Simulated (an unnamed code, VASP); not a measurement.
**BAs in two plane-wave programs**

Wanted: the spread between two codes on one cell, functional and k mesh. The cell is taken from a series of VASP runs on this material, whose earlier steps may have relaxed, scaled or displaced it; both programs get it as it stands.

Main program and level: unnamed code; plane waves, with VASP 6.6.1 beside it; zone-centre phonons at PBEsol.

**1. Set-up**

The structure is cubic, space group F-43m (No. 216). The conventional cell has a = 4.778 Å, b = 4.778 Å, c = 4.778 Å, α = 90.00°, β = 90.00°, γ = 90.00°. As has 4 B at 2.07 Å nearest. Nearest to B lie 4 As at 2.07 Å. Farther neighbours are not listed.

**2. The unnamed code: zone-centre phonons, PBEsol**

The unnamed code runs on its default PAW (the set named soft_2) files.

Second derivatives magnify differences that forces hide, and they need a tight electronic threshold.

The input, input.yaml:

```yaml
crystal:
  lattice:
    - [0.0, 2.3890517295, 2.3890517295]
    - [2.3890517295, 0.0, 2.3890517295]
    - [2.3890517295, 2.3890517295, 0.0]
  atoms:
    - { symbol: As, position: [0.75, 0.75, 0.75] }
    - { symbol: B, position: [0.0, 0.0, 0.0] }
hamiltonian:
  xc: pbesol
  pseudopotentials: { kind: paw }
kpoints:
  mp_grid: { grid: [8, 8, 8] }
scf:
  occupations: { method: fixed }
phonons:
  method: dfpt
  qpoints: [[0, 0, 0]]
  dielectric: true
  rigid_motions: translations
```

Run with:

```console
$ dft run input.yaml --threads 4 --pin off --max-ram 9216MiB --backend cpu --events-out ev --progress --plain --runs-dir out
```

Numbers of over 12 decimals in the logs are rounded to 6 here.

The program printed:

```text
Engine: dft, aarch64-unknown-linux-gnu
Pseudopotentials: kind: paw
Pseudopotential: As, paw, valence charge 15, recommended cutoff 420 eV (normal), As.paw
Pseudopotential: B, paw, valence charge 3, recommended cutoff 420 eV (normal), B.paw
Functional definition: PBEsol
  exchange = pbesol_x
  correlation = pbesol_c
Crystal: 2 atoms, lattice volume = 27.271 Å³
Basis set: ecut = 420 eV, 531 PW (Γ), exchange–correlation on 48×48×48 points (8 copies of the dense FFT grid, shifted against one another)
Bands: 13, of which v1, the nominal top of the filled ones, is band 9 counted from 1 (8 counted from 0)
Symmetry: 24 space group operations
k-points: 95 of 512 (irreducible under 4 space group operations, time reversal used)
Non-local potential: As, projectors of the file, l = 0: 2, l = 1: 2, l = 2: 3, l = 3: 1
Non-local potential: B, projectors of the file, l = 0: 2, l = 1: 2, l = 2: 1
PAW form: soft (Blöchl's): semilocal exchange-correlation on the pseudo side does not see the compensation charge
PAW frozen core: As, regenerated for the run's functional, and the local potential with it (the file was generated under x = pbe(κ = 0.804, μ = 0.219515), c = pbe(β = 0.066725))
PAW frozen core: B, regenerated for the run's functional, and the local potential with it (the file was generated under x = pbe(κ = 0.804, μ = 0.219515), c = pbe(β = 0.066725))
PAW one-centre angular grid: As, 590 points (default); XC on 64 Gauss nodes
PAW one-centre angular grid: B, 110 points (default); XC on 64 Gauss nodes
Initial density: superposition of atomic densities (neutral atoms: chi_scale 0, normalization atom), corrected by the library's trained network
Initial wavefunctions: pseudopotential atomic-orbital guess
Functional: x = pbesol(κ = 0.804, μ = 0.123457), c = pbesol(β = 0.046)
SCF iter   1: F=—  HF=-4965.767383 eV  |F-HF|=—  |Δ(HF+E_count)|=         —  Δρ=4.70e-3  dr2=8.34e-3  ethr=1.77e-3  ⟨swp⟩=4.4  Hψ=6202  notcnv=0  defer=134
preconditioner: auto → none  [insulator: Δε(μ)=1.076 eV  Ē_g=12.374 eV  n_scr=8 (ndim 8)  ℏωp=20.1 eV  f_vac=0.001  ε∞_Penn≈3.6]
SCF iter   2: F=—  HF=-4965.764687 eV  |F-HF|=—  |Δ(HF+E_count)|=   2.70e-3  Δρ=1.01e-3  dr2=3.33e-4  ethr=4.63e-5  ⟨swp⟩=2.0  Hψ=2274  notcnv=0  defer=179
SCF iter   3: F=—  HF=-4965.764589 eV  |F-HF|=—  |Δ(HF+E_count)|=   9.77e-5  Δρ=3.86e-4  dr2=3.09e-5  ethr=1.85e-6  ⟨swp⟩=2.0  Hψ=2291  notcnv=0  defer=179
SCF iter   4: F=—  HF=-4965.764600 eV  |F-HF|=—  |Δ(HF+E_count)|=   1.06e-5  Δρ=1.62e-4  dr2=4.14e-6  ethr=1.72e-7  ⟨swp⟩=2.0  Hψ=1595  notcnv=0  defer=3
SCF iter   5: F=—  HF=-4965.764603 eV  |F-HF|=—  |Δ(HF+E_count)|=   2.90e-6  Δρ=2.68e-5  dr2=8.81e-8  ethr=2.30e-8  ⟨swp⟩=2.0  Hψ=1597  notcnv=0
SCF iter   6: F=—  HF=-4965.764604 eV  |F-HF|=—  |Δ(HF+E_count)|=   6.99e-7  Δρ=1.44e-6  dr2=2.76e-10  ethr=4.89e-10  ⟨swp⟩=2.0  Hψ=1615  notcnv=0
SCF iter   7: F=-4965.764604 eV  HF=-4965.764604 eV  |F-HF|=0.00e0  |Δ(HF+E_count)|=  5.30e-10  Δρ=8.20e-8  dr2=7.31e-13  ethr=1.00e-12  ⟨swp⟩=6.2  Hψ=5892  notcnv=0
SCF 1 converged in 7 iterations: F = -4965.764604 eV  dr2 = 7.31e-13
  greatest PAW one-centre occupation: 0.999 electrons in one spin orbital (limit 2), on the As atom at site 0 (counted from 0), in its partial waves of l = 2
NSCF: frozen V_eff on 11 k-points
DFPT response loops at Γ: preconditioner auto → none (the input reference at scf.mixing.eps_inf says where Resta's filter doesn't serve); β = 0.50; Broyden in place of MSR1
── the response to a field inside a basis, on 8×8×8 k-points: an SCF that follows is theirs, and a resumed run solves both again ──
Bands: 10, of which v1, the nominal top of the filled ones, is band 9 counted from 1 (8 counted from 0)
k-points: 60 of 512 (irreducible under 6 space group operations, time reversal used)
Initial density: handed on by an earlier stage of this run
Initial wavefunctions: pseudopotential atomic-orbital guess (no wavefunctions were taken with the density)
Eigensolver: Dense (60 Hₖ)
SCF iter   1: F=—  HF=-4965.766415 eV  |F-HF|=—  |Δ(HF+E_count)|=         —  Δρ=1.25e-4  dr2=2.57e-6  ethr=1.00e-1
preconditioner: auto → none  [insulator: Δε(μ)=1.416 eV  Ē_g=9.637 eV  n_scr=8 (ndim 8)  ℏωp=20.1 eV  f_vac=0.000  ε∞_Penn≈5.4]
SCF iter   2: F=—  HF=-4965.766414 eV  |F-HF|=—  |Δ(HF+E_count)|=   8.32e-7  Δρ=6.72e-5  dr2=5.40e-7  ethr=1.43e-8
SCF iter   3: F=-4965.766414 eV  HF=-4965.766414 eV  |F-HF|=9.99e-9  |Δ(HF+E_count)|=   1.93e-7  Δρ=1.87e-5  dr2=4.31e-8  ethr=3.00e-9
SCF 1 converged in 3 iterations: F = -4965.766414 eV  dr2 = 4.31e-8
DFPT response loops at Γ: mixed as the last ones told, above
WARN: field response: ε∞ stands inside a basis, on 8×8×8 points; the force constants stand on the 8×8×8 k-mesh, whose period is 11.28 times the interband length at k = (0.0000, 0.0000, 0.0000), direct gap 3.242 eV, under 14: take them and everything formed from them as unconverged, and compare with a denser kpoints.mp_grid
SCF converged after 7 iterations
Free energy (F): -4965.764604 eV
Harris-Foulkes:  -4965.764604 eV  (|F-HF|=0.00e0)
Internal energy: -4965.764604 eV  (E = F + TS)
E sigma→0 (E₀):  -4965.764604 eV
Fermi energy:    11.024493 eV
--- Per-component energies (eV) ---
  E_band       = -212.328428
  E_kinetic    = 151.815974
  E_local      = -1696.995043  (includes V_loc(G=0)·N_el)
  E_nonlocal   = -655.505174
  E_hartree    = 939.985617
  E_xc         = -110.658226
  E_vxc        = -117.456332  (∫ρ·V_xc dr)
  E_paw        = -1870.012454  (= ΣΔE_a)
  E_vpaw       = 225.840912  (= ΣTr[D̂ρ^β])
  E_aug_tail   = 0.000007  (compensation charges beyond the density's cutoff)
  E_ewald      = -1725.376445
  E_core_change = 0.981140  (= ΣΔE_core)
  E_smearing   = -0.000000  (= −TS)
  E_closure    = 0.000000  (closes the sum)
  Σ components = -4965.764604   (vs F -4965.764604, Δ=0.00e0)
--- Band table (eV; the first three rows and the last of 95) ---
  k-point 0: bands = [... 5 lower, -4.4062, 11.0245, 11.0245, 11.0245, 14.2669, 14.2669, 14.2669, 15.6745]
  k-point 1: bands = [... 5 lower, -4.1497, 9.0483, 10.5834, 10.5834, 14.3747, 14.8474, 14.8474, 16.9522]
  k-point 2: bands = [... 5 lower, -3.4029, 6.0674, 9.8713, 9.8713, 14.0405, 15.6451, 15.6451, 18.8676]
  k-point 94: bands = [... 5 lower, -0.0640, 2.9929, 5.4923, 5.7893, 16.2098, 16.9264, 17.7031, 18.0351]
--- Phonons (Γ-DFPT): 2 representative perturbations + reference, on 95 of 512 k-points (Σ response iterations 6) ---
  k mesh reduced under 4 symmetry operations, with k and −k counted as one. Each operation leaves every solved perturbation unchanged. A smaller set is not considered because the run solves the response to a homogeneous field
  ASR residual: 1.228e-5 → 0.000e0 eV/Å²; symmetrization residual: 4.346e-7 eV/Å²
  ASR residual per site (eV/Å²): 1.23e-5 8.00e-7
  Γ frequencies (cm⁻¹): 0.00 0.00 0.00 686.33 686.33 686.33
  ε∞ (high-frequency dielectric tensor):
        9.895286    -0.000000    -0.000000
       -0.000000     9.895286     0.000000
       -0.000000     0.000000     9.895286
  ε⁰ (static dielectric tensor: ions relaxed, cell fixed):
        9.985219    -0.000000    -0.000000
       -0.000000     9.985219     0.000000
       -0.000000     0.000000     9.985219
  ε⁰ − ε∞ (ionic part):
        0.089933     0.000000     0.000000
        0.000000     0.089933     0.000000
        0.000000     0.000000     0.089933
  softest optical mode at Γ: 686.33 cm⁻¹; the repairs (sum rule, projections) moved no ω² at Γ by more than (0.33 cm⁻¹)²
  Born effective charges Z* (e; rows j = field, columns β = displacement):
    site 0:
         0.47096    0.00000    0.00000
         0.00000    0.47096    0.00000
         0.00000    0.00000    0.47096
    site 1:
        -0.47096   -0.00000   -0.00000
        -0.00000   -0.47096   -0.00000
        -0.00000   -0.00000   -0.47096
  Z* charge neutrality: 2.209e-5 e pre-enforcement
  solved inside a basis spanned on kpoints, on 8×8×8 k-points, its susceptibility summed on 12×12×12: ε∞ is read to err by 3.3e-2, Z* by 1.5e-2 e (field_mesh: kpoints solves on kpoints); Z* is corrected for what the basis lacks
  optical modes at Γ without the LO–TO term, one row a degenerate level:
      ω (cm⁻¹)  modes    IR ((D/Å)²/amu)
        686.33      3             1.6250
  optical modes at Γ + LO–TO along q̂ = [1.0000, 0.0000, 0.0000]:
      ω (cm⁻¹)  modes    IR ((D/Å)²/amu)
        686.33      2             1.0833
        689.44      1             0.5417
  optical modes at Γ + LO–TO along q̂ = [0.0000, 1.0000, 0.0000]:
      ω (cm⁻¹)  modes    IR ((D/Å)²/amu)
        686.33      2             1.0833
        689.44      1             0.5417
  optical modes at Γ + LO–TO along q̂ = [0.0000, 0.0000, 1.0000]:
      ω (cm⁻¹)  modes    IR ((D/Å)²/amu)
        686.33      2             1.0833
        689.44      1             0.5417
--- Phonons (arbitrary-q DFPT): 1 explicit q-point ---
  q = [0, 0, 0] (of the zone-centre solve; hermiticity 5.31e-8, symmetrization 1.84e-13): -0.00 0.00 0.00 686.33 686.33 686.33
  sum rule: each row above includes the acoustic sum rule's correction from the zone centre's row sums; it moved no ω² by more than (0.21 cm⁻¹)²
```

Wall time 10 s (4 threads of Arm Neoverse V1, shared host); peak memory 0.44 GiB.

(Continued in part 2 of 2.)

[Lines on the potential files, build, host, timing and source positions are cut from VASP's logs without a mark.]

[Logs are printed without paths, hosts, clocks, repeated set-up lines and the standing remarks that a program may print on its own settings, such as how far it seeks lower states.]

[Hosts, paths, dates, database ids (printed as entryN), source tags and the programs' standing remarks are cut or masked in the printed files.]
